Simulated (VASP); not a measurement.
# GaIr (Pm-3m) in VASP: single point with r2SCAN

Aim: the single point of GaIr with r2SCAN.

Everything below comes from runs of VASP 6.6.1. Logs are shortened: lines on timing, memory, paths and dates and some standing lists are left out, and cuts for length are marked.

### 1 The structure

It takes space group Pm-3m (No. 221, cubic). The conventional cell has a = 3.004 Å, b = 3.004 Å, c = 3.004 Å, α = 90.00°, β = 90.00°, γ = 90.00°. Ga (site symmetry m-3m) has 8 Ir at 2.60 Å as nearest neighbours. Ir (site symmetry m-3m) is surrounded by 8 Ga at 2.60 Å.

### 2 Single point, r2SCAN

The input, POSCAR:

```
GaIr
1.0
    3.0040000000      0.0000000000      0.0000000000
    0.0000000000      3.0040000000      0.0000000000
    0.0000000000      0.0000000000      3.0040000000
Ga Ir
1 1
Direct
    0.0000000000      0.0000000000      0.0000000000
    0.5000000000      0.5000000000      0.5000000000
```

The input, INCAR.step1:

```
  ALGO = Normal
  EDIFF = 1E-4
  ENCUT = 520
  GGA = PE
  ISMEAR = 0
  LASPH = True
  LCHARG = False
  LREAL = False
  LWAVE = True
  NBANDS = 18
  NELM = 100
  PREC = Accurate
  SIGMA = 0.1
```

The input, INCAR.step2:

```
  ALGO = Normal
  EDIFF = 1E-6
  ENCUT = 520
  ISIF = 2
  ISMEAR = 0
  ISTART = 1
  LASPH = True
  LCHARG = False
  LMIXTAU = True
  LREAL = False
  LWAVE = False
  METAGGA = R2SCAN
  NBANDS = 18
  NELM = 100
  PREC = Accurate
  SIGMA = 0.1
```

The input, KPOINTS:

```
k-points
0
Gamma
  6 6 6
```

Potentials or basis: VASP PAW PBE potentials, release 64 (Ga_d, Ir).

The run is started by

```
> cat potpaw_PBE.64/Ga_d/POTCAR potpaw_PBE.64/Ir/POTCAR > POTCAR
> cp INCAR.step1 INCAR
> mpirun -np 1 vasp_std > vasp.out
> cp INCAR.step2 INCAR
> mpirun -np 1 vasp_std > vasp.out
```

OUTCAR:

```text
EDIFF = 1E-6
   ENCUT = 520
   ISIF = 2
   ISMEAR = 0
   ISTART = 1
   LASPH = True
   LREAL = False
   METAGGA = R2SCAN
   NELM = 100
   PREC = Accurate

 ion  position               nearest neighbor table
   1  0.000  0.000  0.000-   2 2.60   2 2.60   2 2.60   2 2.60   2 2.60   2 2.60   2 2.60   2 2.60

   2  0.500  0.500  0.500-   1 2.60   1 2.60   1 2.60   1 2.60   1 2.60   1 2.60   1 2.60   1 2.60

  LATTYP: Found a simple cubic cell.
 ALAT       =     3.0040000000

  Lattice vectors:

 A1 = (   3.0040000000,   0.0000000000,   0.0000000000)
 A2 = (   0.0000000000,   3.0040000000,   0.0000000000)
 A3 = (   0.0000000000,   0.0000000000,   3.0040000000)

Analysis of symmetry for initial positions (statically):
=====================================================================
 Subroutine PRICEL returns:
 Original cell was already a primitive cell.

 Routine SETGRP: Setting up the symmetry group for a
 simple cubic supercell.

 Subroutine GETGRP returns: Found 48 space group operations
 (whereof 48 operations were pure point group operations)
 out of a pool of 48 trial point group operations.

The static configuration has the point symmetry O_h .

Analysis of symmetry for dynamics (positions and initial velocities):
=====================================================================
 Subroutine PRICEL returns:
 Original cell was already a primitive cell.

 Routine SETGRP: Setting up the symmetry group for a
 simple cubic supercell.

 Subroutine GETGRP returns: Found 48 space group operations
 (whereof 48 operations were pure point group operations)
 out of a pool of 48 trial point group operations.

The dynamic configuration has the point symmetry O_h .

 Subroutine INISYM returns: Found 48 space group operations
 (whereof 48 operations are pure point group operations),
 and found     1 'primitive' translations

----------------------------------------------------------------------------------------

                                     Primitive cell

  volume of cell :      27.1081

  direct lattice vectors                    reciprocal lattice vectors
     3.004000000  0.000000000  0.000000000     0.332889481  0.000000000  0.000000000
     0.000000000  3.004000000  0.000000000     0.000000000  0.332889481  0.000000000
     0.000000000  0.000000000  3.004000000     0.000000000  0.000000000  0.332889481

  length of vectors
     3.004000000  3.004000000  3.004000000     0.332889481  0.332889481  0.332889481

  position of ions in fractional coordinates (direct lattice)
     0.000000000  0.000000000  0.000000000
     0.500000000  0.500000000  0.500000000

  ion indices of the primitive-cell ions
   primitive index   ion index
                 1           1
                 2           2

----------------------------------------------------------------------------------------

 KPOINTS: k-points

Automatic generation of k-mesh.
 Grid dimensions read from file:
 generate k-points for:    6    6    6

 Generating k-lattice:

  Cartesian coordinates                     Fractional coordinates (reciprocal lattice)
     0.055481580  0.000000000  0.000000000     0.166666667  0.000000000  0.000000000
     0.000000000  0.055481580  0.000000000     0.000000000  0.166666667  0.000000000
     0.000000000  0.000000000  0.055481580     0.000000000  0.000000000  0.166666667

  Length of vectors
     0.055481580  0.055481580  0.055481580

  Shift w.r.t. Gamma in fractional coordinates (k-lattice)
     0.000000000  0.000000000  0.000000000

 Subroutine IBZKPT returns following result:
 ===========================================

 Found     20 irreducible k-points:

 Following reciprocal coordinates:
            Coordinates               Weight
  0.000000  0.000000  0.000000      1.000000
  0.166667  0.000000  0.000000      6.000000
  0.333333  0.000000  0.000000      6.000000
  0.500000  0.000000  0.000000      3.000000
  0.166667  0.166667  0.000000     12.000000
  0.333333  0.166667  0.000000     24.000000
[... 12 lines left out ...]
  0.500000  0.500000  0.333333      6.000000
  0.500000  0.500000  0.500000      1.000000
   k-points           NKPTS =     20   k-points in BZ     NKDIM =     20   number of bands    NBANDS=     18
   number of dos      NEDOS =    301   number of ions     NIONS =      2
   total plane-waves  NPLWV =  13824
   dimension x,y,z NGX =    24 NGY =   24 NGZ =   24
   dimension x,y,z NGXF=    48 NGYF=   48 NGZF=   48
   ions per type =               1   1
   NGX,Y,Z   is equivalent  to a cutoff of  13.28, 13.28, 13.28 a.u.
   NGXF,Y,Z  is equivalent  to a cutoff of  26.56, 26.56, 26.56 a.u.
 SYSTEM =  unknown system
   PREC   = accura    normal or accurate (medium, high low for compatibility)
   ISTART =      1    job   : 0-new  1-cont  2-samecut
   ICHARG =      0    charge: 1-file 2-atom 10-const
   ISPIN  =      1    spin polarized calculation?
   LNONCOLLINEAR =      F non collinear calculations
   LSORBIT =      F    spin-orbit coupling
   LASPH  =      T    aspherical Exc in radial PAW
   ENCUT  =  520.0 eV  38.22 Ry    6.18 a.u.   5.59  5.59  5.59*2*pi/ulx,y,z
   NELM   =    100;   NELMIN=  2; NELMDL=  0     # of ELM steps
   EDIFF  = 0.1E-05   stopping-criterion for ELM
   LREAL  =      F    real-space projection
   EDIFFG = 0.1E-04   stopping-criterion for IOM
   NSW    =      0    number of steps for IOM
   IBRION =     -1    ionic relax: 0-MD 1-quasi-New 2-CG
   NFREE  =      0    steps in history (QN), initial steepest desc. (CG)
   ISIF   =      2    stress and relaxation
   ISYM   =      2    0-nonsym 1-usesym 2-fastsym
   POTIM  = 0.5000    time-step for ionic-motion
   TEBEG  =    0.0;   TEEND  =   0.0 temperature during run
   PSTRESS=    0.0 pullay stress
   NELECT =      22.0000    total number of electrons
   NUPDOWN=      -1.0000    fix difference up-down
   EMIN   =  10.00;   EMAX   =-10.00  energy-range for DOS
   EFERMI =   0.00;   METHOD = LEGACY
   ISMEAR =     0;   SIGMA  =   0.10  broadening in eV -4-tet -1-fermi 0-gaus
   EFERMI_NEDOS =   21; number of points for ismear=-14 and -15
   IALGO  =     38    algorithm
   IMIX   =      4    mixing-type and parameters
     AMIX     =   0.40;   BMIX     =  1.00
     AMIX_MAG =   1.60;   BMIX_MAG =  1.00
  volume/ion in A,a.u.               =      13.55        91.47
  Fermi-wavevector in a.u.,A,eV,Ry     =   1.527035  2.885679 31.726574  2.331837
  Thomas-Fermi vector in A             =   2.634987
   LORBIT       =      0    0 simple, 1 ext, 2 COOP (PROOUT), +10 PAW based schemes
   METAGGA = R2SCAN    functional components
   LHFCALC =     F    Hartree Fock is set to
   AEXX    =    0.0000 exact exchange contribution
   IVDW    =     0    specifies the selected vdW correction
   LEPSILON=     F    determine dielectric tensor
   LRPA    =     F    only Hartree local field effects (RPA)
 non-spin polarized calculation
 Gauss-broadening in eV      SIGMA  =   0.10
  energy-cutoff  :      520.00
  volume of cell :       27.11
 maximum number of plane-waves:       740
 NGX is ok and might be reduce to    24
   NGX = 11   NGY = 11   NGZ = 11

 number of electron      22.0000007 magnetization

 Free energy of the ion-electron system (eV)
  ---------------------------------------------------
  ext. energy  EPLUGINS =         0.00000000
  ---------------------------------------------------
  free energy    TOTEN  =       -64.68621870 eV

  energy without entropy =      -64.68276729  energy(sigma->0) =      -64.68449300

 E-fermi :  10.1748     XC(G=0): -14.9581

 val. band max:       10.0363434768   @ k =   0.5000   0.5000   0.3333
 cond. band min:      10.2372132698   @ k =   0.5000   0.3333   0.0000
 fundamental gap:      0.2008697930
 Fermi energy:        10.1748087913

 k-point     1 :       0.0000    0.0000    0.0000
  band No.  band energies     occupation
      1      -6.1623      2.00000
      2      -6.1623      2.00000
      3      -5.8873      2.00000
      4      -5.8873      2.00000
      5      -5.8873      2.00000
      6      -3.5738      2.00000
[... 10 lines left out ...]
     17      23.1751      0.00000
     18      29.1046      0.00000

 k-point     2 :       0.1667    0.0000    0.0000
  band No.  band energies     occupation
      1      -6.1434      2.00000
      2      -6.0974      2.00000
      3      -5.9006      2.00000
      4      -5.9006      2.00000
      5      -5.8787      2.00000
      6      -2.9892      2.00000
[... 10 lines left out ...]
     17      25.6119      0.00000
     18      28.9958      0.00000

 k-point     3 :       0.3333    0.0000    0.0000
  band No.  band energies     occupation
      1      -6.1054      2.00000
      2      -5.9712      2.00000
      3      -5.9269      2.00000
      4      -5.9269      2.00000
      5      -5.8616      2.00000
      6      -1.3301      2.00000
[... 10 lines left out ...]
     17      25.8248      0.00000
     18      25.8249      0.00000

 k-point     4 :       0.5000    0.0000    0.0000
  band No.  band energies     occupation
      1      -6.0864      2.00000
      2      -5.9398      2.00000
      3      -5.9398      2.00000
      4      -5.9095      2.00000
      5      -5.8529      2.00000
      6       0.9150      2.00000
[... 10 lines left out ...]
     17      22.0482      0.00000
     18      22.0482      0.00000

 k-point     5 :       0.1667    0.1667    0.0000
  band No.  band energies     occupation
      1      -6.1082      2.00000
      2      -6.0541      2.00000
      3      -5.9304      2.00000
      4      -5.9155      2.00000
      5      -5.8809      2.00000
      6      -2.4143      2.00000
[... 10 lines left out ...]
     17      25.0669      0.00000
     18      26.9580      0.00000

 k-point     6 :       0.3333    0.1667    0.0000
  band No.  band energies     occupation
      1      -6.0734      2.00000
      2      -5.9823      2.00000
      3      -5.9429      2.00000
      4      -5.9359      2.00000
      5      -5.8877      2.00000
      6      -0.8217      2.00000
[... 10 lines left out ...]
     17      25.1339      0.00000
     18      25.8418      0.00000

 k-point     7 :       0.5000    0.1667    0.0000
  band No.  band energies     occupation
      1      -6.0584      2.00000
      2      -6.0058      2.00000
      3      -5.9558      2.00000
      4      -5.8919      2.00000
      5      -5.8761      2.00000
      6       1.2874      2.00000
[... 10 lines left out ...]
     17      23.3049      0.00000
     18      25.6515      0.00000

 k-point     8 :       0.3333    0.3333    0.0000
  band No.  band energies     occupation
      1      -6.0816      2.00000
      2      -6.0438      2.00000
      3      -5.9744      2.00000
      4      -5.9402      2.00000
      5      -5.8347      2.00000
      6       0.3687      2.00000
[... 10 lines left out ...]
     17      25.0961      0.00000
     18      26.1248      0.00000
[... 145 lines left out ...]
     17      22.8482      0.00000
     18      27.4434      0.00000

 k-point    16 :       0.5000    0.5000    0.1667
  band No.  band energies     occupation
      1      -6.1469      2.00000
      2      -6.0171      2.00000
      3      -6.0171      2.00000
      4      -5.9559      2.00000
      5      -5.7219      2.00000
      6       1.4178      2.00000
[... 10 lines left out ...]
     17      22.1011      0.00000
     18      25.9626      0.00000

 k-point    17 :       0.3333    0.3333    0.3333
  band No.  band energies     occupation
      1      -6.0696      2.00000
      2      -6.0167      2.00000
      3      -6.0167      2.00000
      4      -5.8299      2.00000
      5      -5.8299      2.00000
      6       1.4041      2.00000
[... 10 lines left out ...]
     17      20.3511      0.00000
     18      25.9851      0.00000

 k-point    18 :       0.5000    0.3333    0.3333
  band No.  band energies     occupation
      1      -6.0877      2.00000
      2      -6.0304      2.00000
      3      -6.0230      2.00000
      4      -5.8284      2.00000
      5      -5.7608      2.00000
      6       1.9777      2.00000
[... 10 lines left out ...]
     17      20.9045      0.00000
     18      23.7556      0.00000

 k-point    19 :       0.5000    0.5000    0.3333
  band No.  band energies     occupation
      1      -6.0819      2.00000
      2      -6.0405      2.00000
      3      -6.0405      2.00000
      4      -5.7965      2.00000
      5      -5.7190      2.00000
      6       2.2527      2.00000
[... 10 lines left out ...]
     17      19.5003      0.00000
     18      20.3083      0.00000

 k-point    20 :       0.5000    0.5000    0.5000
  band No.  band energies     occupation
      1      -6.0519      2.00000
      2      -6.0519      2.00000
      3      -6.0519      2.00000
      4      -5.7175      2.00000
      5      -5.7175      2.00000
      6       2.8727      2.00000
[... 10 lines left out ...]
     17      17.6862      0.00000
     18      17.6862      0.00000

------------------------ aborting loop because EDIFF is reached ----------------------------------------

  FORCE on cell =-STRESS in cart. coord.  units (eV):
  Direction    XX          YY          ZZ          XY          YZ          ZX
  --------------------------------------------------------------------------------------
  -------------------------------------------------------------------------------------
  Total        1.1839251      1.1839251      1.1839251      0.0000000     -0.0000000      0.0000000
  in kB       69.9737304     69.9737304     69.9737304      0.0000000     -0.0000000      0.0000000
  external PRESSURE =      69.9737304 kB  Pullay stress =       0.0000000 kB

 VOLUME and BASIS-vectors are now :
 -----------------------------------------------------------------------------
  energy-cutoff  :      520.00
  volume of cell :       27.11
      direct lattice vectors                 reciprocal lattice vectors
     3.004000000  0.000000000  0.000000000     0.332889481  0.000000000  0.000000000
     0.000000000  3.004000000  0.000000000     0.000000000  0.332889481  0.000000000
     0.000000000  0.000000000  3.004000000     0.000000000  0.000000000  0.332889481

 POSITION                                       TOTAL-FORCE (eV/Angst)
 -----------------------------------------------------------------------------------
      0.00000      0.00000      0.00000         0.000000      0.000000      0.000000
      1.50200      1.50200      1.50200         0.000000      0.000000      0.000000
 -----------------------------------------------------------------------------------
    total drift:                                0.000000      0.000000     -0.000000

  FREE ENERGIE OF THE ION-ELECTRON SYSTEM (eV)
  ---------------------------------------------------
  free  energy   TOTEN  =       -64.6862187009 eV

  energy  without entropy=      -64.6827672946  energy(sigma->0) =      -64.68449300
```

It took 14 s on 1 thread of Intel Xeon 6975P-C (Granite Rapids), shared host; peak memory 0.15 GiB.

What came out:

| Item | Value |
| --- | --- |
| Free energy | -64.6862 eV |
| Pressure | 7.0 GPa |
| Band gap on the k mesh | none (metal or under the smearing width) |

Levels at points of the mesh, in eV from the Fermi level:
| k point | band 9 | band 10 | band 11 | band 12 | band 13 | band 14 |
| --- | --- | --- | --- | --- | --- | --- |
| (0.00, 0.00, 0.00) | -1.75 | -1.75 | -1.75 | 3.97 | 3.97 | 3.97 |
| (0.50, 0.00, 0.00) | -4.05 | -4.05 | -1.70 | 0.21 | 8.96 | 11.58 |
| (0.50, 0.50, 0.00) | -3.82 | -3.01 | -3.01 | -0.26 | 2.98 | 3.75 |
| (0.50, 0.50, 0.50) | -1.51 | -0.15 | -0.15 | 3.44 | 3.44 | 3.44 |

Caveat: the PAW data sets were made with another functional, which shifts forces and pressure a little.
